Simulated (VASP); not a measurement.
# NbAl3N in VASP: further runs

The runs below take NbAl3N through single point, with PBE.

All numbers are computed with VASP 6.6.1; they aren't measurements. Logs are shortened: lines on timing, memory, paths and dates and some standing lists are left out, and cuts for length are marked.

## Step 1: The cell of the first run

The cell holds a slab with vacuum, 10 atoms: a = 5.105 Å, b = 5.105 Å, c = 22.182 Å, α = 90.00°, β = 90.00°, γ = 64.50°.

## Step 2: Single point, PBE

The input, INCAR:

```
SYSTEM = NbAl3N
  PREC = Accurate
  ENCUT = 520
  EDIFF = 1E-6
  ISMEAR = 0
  SIGMA = 0.1
  LREAL = .FALSE.
  LASPH = .TRUE.
  NELM = 120
  ALGO = Normal
  ISIF = 2
  LWAVE = .FALSE.
  LCHARG = .TRUE.
  LDIPOL = .TRUE.
  IDIPOL = 3
  DIPOL = 0.5 0.5 0.320
  GGA = PE
  LELF = .TRUE.
  LVHAR = .TRUE.
  LVACPOTAV = .TRUE.
  NBANDS = 38
  GGA_COMPAT = .FALSE.
  NELMDL = -8
```

The input, KPOINTS:

```
regular mesh
0
G
  6 6 1
  0 0 0
```

The input, POSCAR:

```
NbAl3N
1.0
    5.1050443420      0.0000000000      0.0000000000
    2.1979512388      4.6076553783      0.0000000000
    0.0000000000      0.0000000000     22.1818332812
Al Nb N
6 2 2
Direct
    0.5000000000      0.0000000000      0.1803277461
    0.0000000000      0.5000000000      0.1803277461
    0.0000000000      0.0000000000      0.2417303516
    0.0000000000      0.5000000000      0.3077292631
    0.5000000000      0.0000000000      0.3077292631
    0.5000000000      0.5000000000      0.3688528886
    0.5000000000      0.5000000000      0.2417303516
    0.0000000000      0.0000000000      0.3613157758
    0.1000502741      0.2500000000      0.5040986982
    0.3999497259      0.2500000000      0.5040986982
```

Potentials or basis: VASP PAW PBE potentials, release 64 (Al, Nb_sv, N).

On the command line:

```
> cat potpaw_PBE.64/Al/POTCAR potpaw_PBE.64/Nb_sv/POTCAR potpaw_PBE.64/N/POTCAR > POTCAR
> mpirun -np 1 vasp_std > vasp.out
```

OUTCAR:

```text
SYSTEM = NbAl3N
   PREC = Accurate
   ENCUT = 520
   EDIFF = 1E-6
   ISMEAR = 0
   LREAL = .FALSE.
   LASPH = .TRUE.
   NELM = 120
   ISIF = 2
   GGA = PE
   NELMDL = -8

 ion  position               nearest neighbor table
   1  0.500  0.000  0.180-   2 2.72   2 2.72   5 2.83   7 2.89   7 2.89   3 2.89   3 2.89
   2  0.000  0.500  0.180-   1 2.72   1 2.72   4 2.83   3 2.89   3 2.89   7 2.89   7 2.89
   3  0.000  0.000  0.242-   8 2.65   7 2.72   7 2.72   2 2.89   2 2.89   1 2.89   1 2.89   4 2.94
                             4 2.94   5 2.94   5 2.94
   4  0.000  0.500  0.308-   5 2.72   5 2.72   8 2.82   8 2.82   2 2.83   6 2.89   6 2.89   3 2.94
                             3 2.94   7 2.94   7 2.94
   5  0.500  0.000  0.308-   4 2.72   4 2.72   8 2.82   8 2.82   1 2.83   6 2.89   6 2.89   7 2.94
                             7 2.94   3 2.94   3 2.94
   6  0.500  0.500  0.369-   8 2.73   8 2.73   7 2.82   5 2.89   5 2.89   4 2.89   4 2.89
   7  0.500  0.500  0.242-   3 2.72   3 2.72   6 2.82   1 2.89   1 2.89   2 2.89   2 2.89   5 2.94
                             5 2.94   4 2.94   4 2.94
   8  0.000  0.000  0.361-   3 2.65   6 2.73   6 2.73   4 2.82   4 2.82   5 2.82   5 2.82
   9  0.100  0.250  0.504-  10 1.53
  10  0.400  0.250  0.504-   9 1.53

  LATTYP: Found a base centered orthorhombic cell.
 ALAT       =     5.4480894262
 B/A-ratio  =     1.5849700078
 C/A-ratio  =     4.0714884698

  Lattice vectors:

 A1 = (  -2.1979512388,  -4.6076553783,   0.0000000000)
 A2 = (   5.1050443420,   0.0000000000,   0.0000000000)
 A3 = (   0.0000000000,   0.0000000000,  22.1818332812)

Analysis of symmetry for initial positions (statically):
=====================================================================
 Subroutine PRICEL returns:
 Original cell was already a primitive cell.

 Routine SETGRP: Setting up the symmetry group for a
 base centered orthorhombic supercell.

 Subroutine GETGRP returns: Found  1 space group operations
 (whereof  1 operations were pure point group operations)
 out of a pool of  8 trial point group operations.

The static configuration has the point symmetry C_1 .

Analysis of symmetry for dynamics (positions and initial velocities):
=====================================================================
 Subroutine PRICEL returns:
 Original cell was already a primitive cell.

 Routine SETGRP: Setting up the symmetry group for a
 base centered orthorhombic supercell.

 Subroutine GETGRP returns: Found  1 space group operations
 (whereof  1 operations were pure point group operations)
 out of a pool of  8 trial point group operations.

The dynamic configuration has the point symmetry C_1 .

 Subroutine INISYM returns: Found  1 space group operations
 (whereof  1 operations are pure point group operations),
 and found     1 'primitive' translations

----------------------------------------------------------------------------------------

                                     Primitive cell

  volume of cell :     521.7674

  direct lattice vectors                    reciprocal lattice vectors
     5.105044342  0.000000000  0.000000000     0.195884684 -0.093441230  0.000000000
     2.197951239  4.607655378  0.000000000     0.000000000  0.217030120  0.000000000
     0.000000000  0.000000000 22.181833281     0.000000000  0.000000000  0.045081937

  length of vectors
     5.105044342  5.105044342 22.181833281     0.217030120  0.217030120  0.045081937

  position of ions in fractional coordinates (direct lattice)
     0.500000000  0.000000000  0.180327746
     1.000000000  0.500000000  0.180327746
     0.000000000  0.000000000  0.241730352
     1.000000000  0.500000000  0.307729263
     0.500000000  0.000000000  0.307729263
     0.500000000  0.500000000  0.368852889
     0.500000000  0.500000000  0.241730352
     0.000000000  0.000000000  0.361315776
     0.100050274  0.250000000  0.504098698
     0.399949726  0.250000000  0.504098698

  ion indices of the primitive-cell ions
   primitive index   ion index
                 1           1
                 2           2
                 3           3
                 4           4
                 5           5
                 6           6
                 7           7
                 8           8
                 9           9
                10          10

----------------------------------------------------------------------------------------

 KPOINTS: regular mesh

Automatic generation of k-mesh.
 Grid dimensions read from file:
 generate k-points for:    6    6    1

 Generating k-lattice:

  Cartesian coordinates                     Fractional coordinates (reciprocal lattice)
     0.032647447 -0.015573538  0.000000000     0.166666667 -0.000000000  0.000000000
     0.000000000  0.036171687  0.000000000     0.000000000  0.166666667  0.000000000
     0.000000000  0.000000000  0.045081937     0.000000000  0.000000000  1.000000000

  Length of vectors
     0.036171687  0.036171687  0.045081937

  Shift w.r.t. Gamma in fractional coordinates (k-lattice)
     0.000000000  0.000000000  0.000000000

 Subroutine IBZKPT returns following result:
 ===========================================

 Found     20 irreducible k-points:

 Following reciprocal coordinates:
            Coordinates               Weight
  0.000000  0.000000  0.000000      1.000000
  0.166667  0.000000  0.000000      2.000000
  0.000000 -0.166667  0.000000      2.000000
  0.333333 -0.000000  0.000000      2.000000
  0.000000 -0.333333  0.000000      2.000000
  0.500000 -0.000000  0.000000      1.000000
[... 12 lines left out ...]
 -0.333333  0.333333  0.000000      2.000000
  0.500000  0.500000  0.000000      1.000000
   k-points           NKPTS =     20   k-points in BZ     NKDIM =     20   number of bands    NBANDS=     38
   number of dos      NEDOS =    301   number of ions     NIONS =     10
   total plane-waves  NPLWV = 268800
   dimension x,y,z NGX =    40 NGY =   40 NGZ =  168
   dimension x,y,z NGXF=    80 NGYF=   80 NGZF=  336
   ions per type =               6   2   2
   NGX,Y,Z   is equivalent  to a cutoff of  13.03, 13.03, 12.59 a.u.
   NGXF,Y,Z  is equivalent  to a cutoff of  26.05, 26.05, 25.18 a.u.
 SYSTEM =  NbAl3N
   PREC   = accura    normal or accurate (medium, high low for compatibility)
   ISTART =      0    job   : 0-new  1-cont  2-samecut
   ICHARG =      2    charge: 1-file 2-atom 10-const
   ISPIN  =      1    spin polarized calculation?
   LNONCOLLINEAR =      F non collinear calculations
   LSORBIT =      F    spin-orbit coupling
   LASPH  =      T    aspherical Exc in radial PAW
   ENCUT  =  520.0 eV  38.22 Ry    6.18 a.u.   9.49  9.49 41.24*2*pi/ulx,y,z
   NELM   =    120;   NELMIN=  2; NELMDL= -8     # of ELM steps
   EDIFF  = 0.1E-05   stopping-criterion for ELM
   LREAL  =      F    real-space projection
   EDIFFG = 0.1E-04   stopping-criterion for IOM
   NSW    =      0    number of steps for IOM
   IBRION =     -1    ionic relax: 0-MD 1-quasi-New 2-CG
   NFREE  =      0    steps in history (QN), initial steepest desc. (CG)
   ISIF   =      2    stress and relaxation
   ISYM   =      2    0-nonsym 1-usesym 2-fastsym
   POTIM  = 0.5000    time-step for ionic-motion
   TEBEG  =    0.0;   TEEND  =   0.0 temperature during run
   PSTRESS=    0.0 pullay stress
   NELECT =      54.0000    total number of electrons
   NUPDOWN=      -1.0000    fix difference up-down
   EMIN   =  10.00;   EMAX   =-10.00  energy-range for DOS
   EFERMI =   0.00;   METHOD = LEGACY
   ISMEAR =     0;   SIGMA  =   0.10  broadening in eV -4-tet -1-fermi 0-gaus
   EFERMI_NEDOS =   21; number of points for ismear=-14 and -15
   IALGO  =     38    algorithm
   IMIX   =      4    mixing-type and parameters
     AMIX     =   0.40;   BMIX     =  1.00
     AMIX_MAG =   1.60;   BMIX_MAG =  1.00
  volume/ion in A,a.u.               =      52.18       352.11
  Fermi-wavevector in a.u.,A,eV,Ry     =   0.768624  1.452488  8.038082  0.590782
  Thomas-Fermi vector in A             =   1.869437
   LORBIT       =      0    0 simple, 1 ext, 2 COOP (PROOUT), +10 PAW based schemes
   GGA     = PE    functional components
   LHFCALC =     F    Hartree Fock is set to
   AEXX    =    0.0000 exact exchange contribution
   IVDW    =     0    specifies the selected vdW correction
   LEPSILON=     F    determine dielectric tensor
   LRPA    =     F    only Hartree local field effects (RPA)
 non-spin polarized calculation
 Gauss-broadening in eV      SIGMA  =   0.10
  energy-cutoff  :      520.00
  volume of cell :      521.77
 maximum number of plane-waves:     14096
 NGX is ok and might be reduce to    40
   NGX = 19   NGY = 19   NGZ = 83

 dipolmoment           0.000000      0.000000     -0.220392 electrons x Angstroem

 number of electron      54.0000000 magnetization

 dipolmoment           0.000000      0.000000      0.222154 electrons x Angstroem

 Free energy of the ion-electron system (eV)
  ---------------------------------------------------
  ext. energy  EPLUGINS =         0.00000000
  ---------------------------------------------------
  free energy    TOTEN  =       -52.15899284 eV

  energy without entropy =      -52.13505416  energy(sigma->0) =      -52.14702350

 E-fermi :  -1.0763     XC(G=0):  -4.2744

 val. band max:       -1.0932495778   @ k =   0.5000   0.3333   0.0000
 cond. band min:      -1.0716750781   @ k =   0.1667   0.0000   0.0000
 fundamental gap:      0.0215744998
 Fermi energy:        -1.0763017518

 k-point     1 :       0.0000    0.0000    0.0000
  band No.  band energies     occupation
      1     -55.7505      2.00000
      2     -55.5587      2.00000
      3     -32.0370      2.00000
      4     -31.7710      2.00000
      5     -31.7300      2.00000
      6     -31.7282      2.00000
[... 30 lines left out ...]
     37       1.8487      0.00000
     38       1.9970      0.00000
[... 777 lines left out ...]
     37       2.4570      0.00000
     38       2.6241      0.00000

------------------------ aborting loop because EDIFF is reached ----------------------------------------

  FORCE on cell =-STRESS in cart. coord.  units (eV):
  Direction    XX          YY          ZZ          XY          YZ          ZX
  --------------------------------------------------------------------------------------
  -------------------------------------------------------------------------------------
  Total      -26.2540932     -5.1217235     -3.4819328     -0.3943402     -0.1496154     -0.3465889
  in kB      -80.6177475    -15.7271404    -10.6918786     -1.2108901     -0.4594202     -1.0642613
  external PRESSURE =     -35.6789222 kB  Pullay stress =       0.0000000 kB

 VOLUME and BASIS-vectors are now :
 -----------------------------------------------------------------------------
  energy-cutoff  :      520.00
  volume of cell :      521.77
      direct lattice vectors                 reciprocal lattice vectors
     5.105044342  0.000000000  0.000000000     0.195884684 -0.093441230  0.000000000
     2.197951239  4.607655378  0.000000000     0.000000000  0.217030120  0.000000000
     0.000000000  0.000000000 22.181833281     0.000000000  0.000000000  0.045081937

 POSITION                                       TOTAL-FORCE (eV/Angst)
 -----------------------------------------------------------------------------------
      2.55252      0.00000      4.00000         0.002737     -0.001177      0.915084
      1.09898      2.30383      4.00000        -0.004296      0.004119      0.916667
      0.00000      0.00000      5.36202         0.002976      0.001714     -0.881617
      1.09898      2.30383      6.82600        -0.003094     -0.013378     -0.020840
      2.55252      0.00000      6.82600         0.007539      0.009291     -0.029681
      3.65150      2.30383      8.18183        -0.041561     -0.053818      0.052426
      3.65150      2.30383      5.36202         0.024699     -0.009457     -1.044437
      0.00000      0.00000      8.01465         0.095323      0.111465      0.491439
      1.06025      1.15191     11.18183        13.368446     -0.096622     -0.195677
      2.59125      1.15191     11.18183       -13.452769      0.047863     -0.203364
 -----------------------------------------------------------------------------------
    total drift:                                0.000036      0.000009     -0.000561

  FREE ENERGIE OF THE ION-ELECTRON SYSTEM (eV)
  ---------------------------------------------------
  free  energy   TOTEN  =       -52.1589928395 eV

  energy  without entropy=      -52.1350541563  energy(sigma->0) =      -52.14702350

 vacuum level on the upper side and lower side of the slab         4.704         2.995
```

It took 27 min on 1 thread of Oxide Virtual Turin-like, shared host; peak memory 0.73 GiB.

What came out:

- Free energy: -52.1590 eV
- Largest force: 13.454 eV/Å
- Band gap on the k mesh: zero (bands 27 and 28 overlap by 0.11 eV)

Forces on the atoms (eV/Å):
```
Al    0.003  -0.001   0.915
Al   -0.004   0.004   0.917
Al    0.003   0.002  -0.882
Al   -0.003  -0.013  -0.021
Al    0.008   0.009  -0.030
Al   -0.042  -0.054   0.052
Nb    0.025  -0.009  -1.044
Nb    0.095   0.111   0.491
N    13.368  -0.097  -0.196
N   -13.453   0.048  -0.203
```

Levels at points of the mesh, in eV from the Fermi level:
```
           k point  band 23  band 24  band 25  band 26  band 27  band 28  band 29  band 30  band 31  band 32
(0.00, 0.00, 0.00)    -1.37    -1.17    -0.81    -0.64    -0.29     0.08     0.43     0.44     0.72     1.58
(0.50, 0.00, 0.00)    -0.97    -0.73    -0.56    -0.48    -0.19     0.19     0.39     0.63     0.79     1.09
(0.00, 0.50, 0.00)    -0.89    -0.69    -0.56    -0.48    -0.19     0.29     0.53     0.64     0.81     1.13
(0.50, 0.50, 0.00)    -1.01    -0.84    -0.34    -0.04     0.12     0.13     0.23     0.36     0.58     0.61
```

(Part 1 of 2 ends here.)

The gap in the log of VASP goes by the Fermi energy; the results here count the filled bands.